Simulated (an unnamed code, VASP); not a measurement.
# SiS2 (SiS2 monolayer (from P2_1/c)): VASP beside the unnamed code

Aim: how closely do two programs agree when they are given the same cell, functional and k mesh? The cell is taken from a series of runs on this material, whose earlier steps may have relaxed, scaled, displaced or heated it; both programs get it as it stands.

Main program and level: unnamed code; plane waves, with VASP 6.6.1 beside it; single point at PBE.

### 1. Set-up

The cell holds 12 atoms: 4 Si and 8 S. Its edges and angles: a = 5.937 Å, b = 8.105 Å, c = 38.000 Å, α = 90.0°, β = 90.0°, γ = 90.0°. Vacuum lies along c.

### 2. The unnamed code: single point, PBE

The unnamed code runs on its default PAW (the set named soft_2) files.

A single point gives forces, pressure and levels at one fixed geometry, so differences don't come from the geometry; what else differs is listed under the comparison.

input.yaml reads:

```yaml
crystal:
  lattice:
    - [5.9373737026, 0.0, 0.0]
    - [0.0, 8.1050358447, 0.0]
    - [0.0, 0.0, 38.0]
  atoms:
    - { symbol: Si, position: [0.0052264743, 1.0001289, 0.4807530341] }
    - { symbol: Si, position: [0.5052264743, 0.228933, 0.4807530341] }
    - { symbol: Si, position: [0.6579536257, 0.5001289, 0.5192469659] }
    - { symbol: Si, position: [0.1579536257, 0.728933, 0.5192469659] }
    - { symbol: S, position: [0.1241872052, 0.7623692825, 0.4633972784] }
    - { symbol: S, position: [0.6241872052, 0.4666926175, 0.4633972784] }
    - { symbol: S, position: [0.1683725376, 0.2143543427, 0.4596486984] }
    - { symbol: S, position: [0.6683725376, 0.0147075573, 0.4596486984] }
    - { symbol: S, position: [0.5389928948, 0.2623692825, 0.5366027216] }
    - { symbol: S, position: [0.0389928948, 0.9666926175, 0.5366027216] }
    - { symbol: S, position: [0.4948075624, 0.7143543427, 0.5403513016] }
    - { symbol: S, position: [-0.0051924376, 0.5147075573, 0.5403513016] }
  periodic: [true, true, false]
basis:
  ecutwfc: 420
  xc_grid: 2
hamiltonian:
  xc: pbe
kpoints:
  mp_grid: { grid: [2, 2, 1] }
  band_path: { path: [VBM, CBM], npoints: 1 }
scf:
  occupations: { method: fixed }
  max_iter: 60
output:
  forces: true
  eigenvalues: true
  write_potential: true
  volumetric_format: npy
```

Run with:

```
dft run input.yaml --threads 4 --pin off --max-ram 9420MiB --backend cpu --events-out ev --progress --plain --runs-dir out
```

Numbers of over 12 decimals in the logs are rounded to 6 here.

Log:

```text
Engine: dft, aarch64-unknown-linux-gnu
Pseudopotentials: kind: paw
Pseudopotential: Si, paw, valence charge 4, recommended cutoff 420 eV (normal), Si.paw
Pseudopotential: S, paw, valence charge 6, recommended cutoff 420 eV (normal), S.paw
Functional definition: PBE
  parameter kappa = 0.804
  parameter beta = 0.066725
  exchange = pbe_x(kappa = kappa, mu = beta*pi^2/3)
  correlation = pbe_c(beta = beta)
Crystal: 12 atoms, lattice volume = 1828.660 Å³
Basis set: ecut = 420 eV, 35655 PW (Γ), exchange–correlation on 80×120×512 points (8 copies of the dense FFT grid, shifted against one another)
Bands: 44, of which v1, the nominal top of the filled ones, is band 32 counted from 1 (31 counted from 0)
Symmetry: 4 space group operations
Space group: P21/c (ITA 14), of the structure as read, at distance tolerance 1.2e-4 Å
k-points: 4
Non-local potential: Si, projectors of the file, l = 0: 2, l = 1: 2, l = 2: 2
Non-local potential: S, projectors of the file, l = 0: 2, l = 1: 2, l = 2: 2
PAW form: soft (Blöchl's): semilocal exchange-correlation on the pseudo side does not see the compensation charge
PAW one-centre angular grid: Si, 110 points (default); XC on 64 Gauss nodes
PAW one-centre angular grid: S, 110 points (default); XC on 64 Gauss nodes
Initial density: superposition of atomic densities (neutral atoms: chi_scale 0, normalization atom), corrected by the library's trained network
Initial wavefunctions: pseudopotential atomic-orbital guess
Functional: x = pbe(κ = 0.804, μ = 0.219515), c = pbe(β = 0.066725)
SCF iter   1: F=—  HF=-9767.634557 eV  |F-HF|=—  |Δ(HF+E_count)|=         —  Δρ=6.48e-4  dr2=1.01e-2  ethr=1.77e-3  ⟨swp⟩=7.8  Hψ=964  notcnv=0  defer=39
preconditioner: auto → Resta (q_TF=auto, 1.560 Å⁻¹)  ε∞=1.5  [insulator: Δε(μ)=3.496 eV  Ē_g=10.045 eV  n_scr=128 (ndim 8)  ℏωp=6.9 eV  f_vac=0.811  ε∞_Penn≈1.5  vacuum switching on, ρ_ref=7.3e-3 e/Å³]
SCF iter   2: F=—  HF=-9767.627640 eV  |F-HF|=—  |Δ(HF+E_count)|=   6.92e-3  Δρ=3.00e-4  dr2=1.53e-3  ethr=1.58e-5  ⟨swp⟩=4.8  Hψ=449  notcnv=0  defer=40
SCF iter   3: F=—  HF=-9767.629127 eV  |F-HF|=—  |Δ(HF+E_count)|=   1.49e-3  Δρ=1.35e-4  dr2=3.73e-4  ethr=2.40e-6  ⟨swp⟩=3.5  Hψ=315  notcnv=0  defer=40
SCF iter   4: F=—  HF=-9767.629951 eV  |F-HF|=—  |Δ(HF+E_count)|=   8.24e-4  Δρ=4.01e-5  dr2=2.53e-5  ethr=5.83e-7  ⟨swp⟩=3.0  Hψ=309  notcnv=0  defer=40
SCF iter   5: F=—  HF=-9767.630315 eV  |F-HF|=—  |Δ(HF+E_count)|=   3.64e-4  Δρ=9.51e-6  dr2=1.81e-6  ethr=3.95e-8  ⟨swp⟩=2.8  Hψ=305  notcnv=0  defer=39
SCF iter   6: F=—  HF=-9767.630316 eV  |F-HF|=—  |Δ(HF+E_count)|=   9.04e-7  Δρ=3.08e-6  dr2=2.90e-7  ethr=2.83e-9  ⟨swp⟩=3.0  Hψ=331  notcnv=0  defer=39
SCF iter   7: F=-9767.630316 eV  HF=-9767.630316 eV  |F-HF|=4.33e-8  |Δ(HF+E_count)|=   1.37e-7  Δρ=6.83e-7  dr2=8.91e-9  ethr=1.56e-10  ⟨swp⟩=37.5  Hψ=2490  notcnv=0
SCF 1 converged in 7 iterations: F = -9767.630316 eV  dr2 = 8.91e-9
  greatest PAW one-centre occupation: 0.867 electrons in one spin orbital (limit 2), on the S atom at site 9 (counted from 0), in its partial waves of l = 0
NSCF: frozen V_eff on 16 k-points
NSCF: frozen V_eff on 16 k-points
[...]
WARN: The output density's exchange-correlation potential varies sharply where the density is thin. Do not read a vacuum level from v_tot or v_xc, or from such a field of the output density. On a cell that repeats whose density bears no net charge and no dipole along the vacuum's axis use v_es (v_loc + v_h of the components); under efield.dipole_correction with no amplitude use v_es + v_field, which holds any externa [...]
SCF converged after 7 iterations
Free energy (F): -9767.630316 eV
Harris-Foulkes:  -9767.630316 eV  (|F-HF|=4.33e-8)
Internal energy: -9767.630316 eV  (E = F + TS)
E sigma→0 (E₀):  -9767.630316 eV
Fermi energy:    -6.623103 eV
--- Per-component energies (eV) ---
  E_band       = -745.940577
  E_kinetic    = 1021.825375
  E_local      = -62032.954149  (includes V_loc(G=0)·N_el)
  E_nonlocal   = 327.235278
  E_hartree    = 30437.004599
  E_xc         = -997.838510
  E_vxc        = -886.357931  (∫ρ·V_xc dr)
  E_paw        = -6853.437081  (= ΣΔE_a)
  E_vpaw       = -49.696986  (= ΣTr[D̂ρ^β])
  E_aug_tail   = 0.000035  (compensation charges beyond the density's cutoff)
  E_ewald      = 28330.534137
  E_smearing   = -0.000000  (= −TS)
  E_closure    = 0.000000  (closes the sum)
  Σ components = -9767.630316   (vs F -9767.630316, Δ=0.00e0)
--- Forces (eV/Å), atoms counted from 1 ---
  atom   1  Si     0.01410875     0.00999592     0.01656954
  atom   2  Si     0.01410875    -0.00999592     0.01656954
  atom   3  Si    -0.01410875     0.00999592    -0.01656954
  atom   4  Si    -0.01410875    -0.00999592    -0.01656954
  atom   5  S     -0.00613099    -0.02033135     0.00679102
  atom   6  S     -0.00613099     0.02033135     0.00679102
  atom   7  S     -0.00567352    -0.03190116    -0.00342012
  atom   8  S     -0.00567352     0.03190116    -0.00342012
  atom   9  S      0.00613099    -0.02033135    -0.00679102
  atom  10  S      0.00613099     0.02033135    -0.00679102
  atom  11  S      0.00567352    -0.03190116     0.00342012
  atom  12  S      0.00567352     0.03190116     0.00342012
  max |Σ_I F_I| component: 3.47e-18 eV/Å
--- Band table (eV) ---
  k-point 0: bands = [... 28 lower, -6.9383, -6.8913, -6.8667, -6.7562, -3.0987, -2.5997, -2.5938, -2.4723, ... 8 higher]
  k-point 1: bands = [... 28 lower, -7.1885, -7.1885, -6.7876, -6.7876, -2.6153, -2.6153, -2.2983, -2.2983, ... 8 higher]
  k-point 2: bands = [... 28 lower, -6.8108, -6.8108, -6.7938, -6.7938, -3.1220, -3.1220, -2.6630, -2.6630, ... 8 higher]
  k-point 3: bands = [... 28 lower, -6.8784, -6.8784, -6.6231, -6.6231, -2.6318, -2.6318, -2.4352, -2.4352, ... 8 higher]
  ° read free of the cell's end (the report's vacuum.weakly_bound_levels)
```

Wall time 63 s (4 threads of Arm Neoverse V2, shared host); peak memory 2.3 GiB.

Reading the cycles: dr2 is the Hartree energy of the density residual (eV), the measure of convergence; HF is the Harris–Foulkes estimate of the energy, which meets the free energy F at convergence.

### 3. VASP: single point, PBE

The same cell, functional and mesh now go to VASP, with its own data sets and cutoff.

Lines of VASP's logs that name or quote its potential files are left out.

INCAR reads:

```
SYSTEM = SiS2
PREC = Accurate
ENCUT = 400
EDIFF = 1E-06
NELM = 100
ISMEAR = 0
SIGMA = 0.01
LREAL = .FALSE.
ALGO = Normal
GGA = PE
NBANDS = 44
LORBIT = 11
LWAVE = .FALSE.
LCHARG = .FALSE.
NCORE = 8
ISIF = 0
LDIPOL = .TRUE.
IDIPOL = 3
DIPOL = 0.5 0.5 0.5
LVHAR = .TRUE.
```

POSCAR reads:

```
SiS2
1.0
    5.9373737026      0.0000000000      0.0000000000
    0.0000000000      8.1050358447      0.0000000000
    0.0000000000      0.0000000000     38.0000000000
Si S
4 8
Direct
    0.0052264743      0.0001289000      0.4807530341
    0.5052264743      0.2289330000      0.4807530341
    0.6579536257      0.5001289000      0.5192469659
    0.1579536257      0.7289330000      0.5192469659
    0.1241872052      0.7623692825      0.4633972784
    0.6241872052      0.4666926175      0.4633972784
    0.1683725376      0.2143543427      0.4596486984
    0.6683725376      0.0147075573      0.4596486984
    0.5389928948      0.2623692825      0.5366027216
    0.0389928948      0.9666926175      0.5366027216
    0.4948075624      0.7143543427      0.5403513016
    0.9948075624      0.5147075573      0.5403513016
```

KPOINTS reads:

```
Automatic mesh
0
Gamma
2 2 1
0 0 0
```

Potentials, in the order of the species: Si and S (PBE family, release 64).

Run with:

```
mpirun -np 8 vasp_std
```

Log:

```text
[banner, memory and clock lines left out]
running    8 mpi-ranks, on    1 nodes
 distrk:  each k-point on    8 cores,    1 groups
 distr:  one band on    8 cores,    1 groups

 POSCAR found type information on POSCAR SiS
 POSCAR found :  2 types and      12 ions
|                                                                             |
|           W    W    AA    RRRRR   N    N  II  N    N   GGGG   !!!           |
|           W    W   A  A   R    R  NN   N  II  NN   N  G    G  !!!           |
|           W    W  A    A  R    R  N N  N  II  N N  N  G       !!!           |
|           W WW W  AAAAAA  RRRRR   N  N N  II  N  N N  G  GGG   !            |
|           WW  WW  A    A  R   R   N   NN  II  N   NN  G    G                |
|           W    W  A    A  R    R  N    N  II  N    N   GGGG   !!!           |
|                                                                             |
|     For optimal performance we recommend to set                             |
|       NCORE = 2 up to number-of-cores-per-socket                            |
|     NCORE specifies how many cores store one orbital (NPAR=cpu/NCORE).      |
|     This setting can greatly improve the performance of VASP for DFT.       |
|     The default, NCORE=1 might be grossly inefficient on modern             |
|     multi-core architectures or massively parallel machines. Do your        |
|     Unfortunately you need to use the default for GW and RPA                |
|     calculations (for HF NCORE is supported but not extensively tested      |
|     yet).                                                                   |
|                                                                             |

 LDA part: xc-table for (Slater+PW92), standard interpolation
 POSCAR, INCAR and KPOINTS ok, starting setup
 FFT: planning ... GRIDC
 FFT: planning ... GRID_SOFT
 FFT: planning ... GRID
 WAVECAR not read
 entering main loop
       N       E                     dE             d eps       ncg     rms          rms(c)
DAV:   1     0.482377400139E+03    0.48238E+03   -0.15887E+04   400   0.771E+02
DAV:   2     0.509616244287E+02   -0.43142E+03   -0.41157E+03   548   0.164E+02
DAV:   3    -0.583911266310E+02   -0.10935E+03   -0.10866E+03   428   0.886E+01
DAV:   4    -0.642000900666E+02   -0.58090E+01   -0.57574E+01   464   0.268E+01
DAV:   5    -0.643750383860E+02   -0.17495E+00   -0.17443E+00   488   0.406E+00    0.242E+01
DAV:   6    -0.628198257582E+02    0.15552E+01   -0.24692E+00   432   0.497E+00    0.148E+01
DAV:   7    -0.626155288975E+02    0.20430E+00   -0.21925E+00   432   0.474E+00    0.239E+00
DAV:   8    -0.625696302806E+02    0.45899E-01   -0.30748E-01   424   0.204E+00    0.149E+00
DAV:   9    -0.625692193260E+02    0.41095E-03   -0.12674E-02   448   0.474E-01    0.671E-01
DAV:  10    -0.625683998592E+02    0.81947E-03   -0.48809E-03   440   0.256E-01    0.578E-01
DAV:  11    -0.625680409753E+02    0.35888E-03   -0.21561E-03   440   0.173E-01    0.144E-01
DAV:  12    -0.625682296264E+02   -0.18865E-03   -0.76778E-05   432   0.377E-02    0.737E-02
DAV:  13    -0.625686920623E+02   -0.46244E-03   -0.19698E-04   408   0.450E-02    0.306E-02
DAV:  14    -0.625689639785E+02   -0.27192E-03   -0.55274E-05   412   0.248E-02    0.374E-02
[...]
DAV:  20    -0.625701683562E+02   -0.65706E-04   -0.12529E-06   344   0.254E-03    0.345E-03
DAV:  21    -0.625701889085E+02   -0.20552E-04   -0.28343E-07   312   0.138E-03    0.322E-03
DAV:  22    -0.625701986029E+02   -0.96944E-05   -0.11954E-07   284   0.920E-04    0.137E-03
DAV:  23    -0.625702107990E+02   -0.12196E-04   -0.26963E-07   276   0.119E-03    0.107E-03
DAV:  24    -0.625702131489E+02   -0.23498E-05   -0.43935E-08   304   0.565E-04    0.650E-04
DAV:  25    -0.625702159080E+02   -0.27591E-05   -0.46169E-08   276   0.485E-04    0.397E-04
DAV:  26    -0.625702169895E+02   -0.10815E-05   -0.13938E-08   296   0.318E-04    0.200E-04
DAV:  27    -0.625702176259E+02   -0.63647E-06   -0.85057E-09   268   0.198E-04
   1 F= -.62570218E+02 E0= -.62570218E+02  d E =-.288251E-40
```

(Part 1 of 2 ends here.)

[Lines on the potential files, build, host, timing and source positions are cut from VASP's logs without a mark.]

[Logs are printed without paths, hosts, clocks, repeated set-up lines and the standing remarks that a program may print on its own settings, such as how far it seeks lower states.]

[Hosts, paths, dates, database ids (printed as entryN), source tags and the programs' standing remarks are cut or masked in the printed files.]
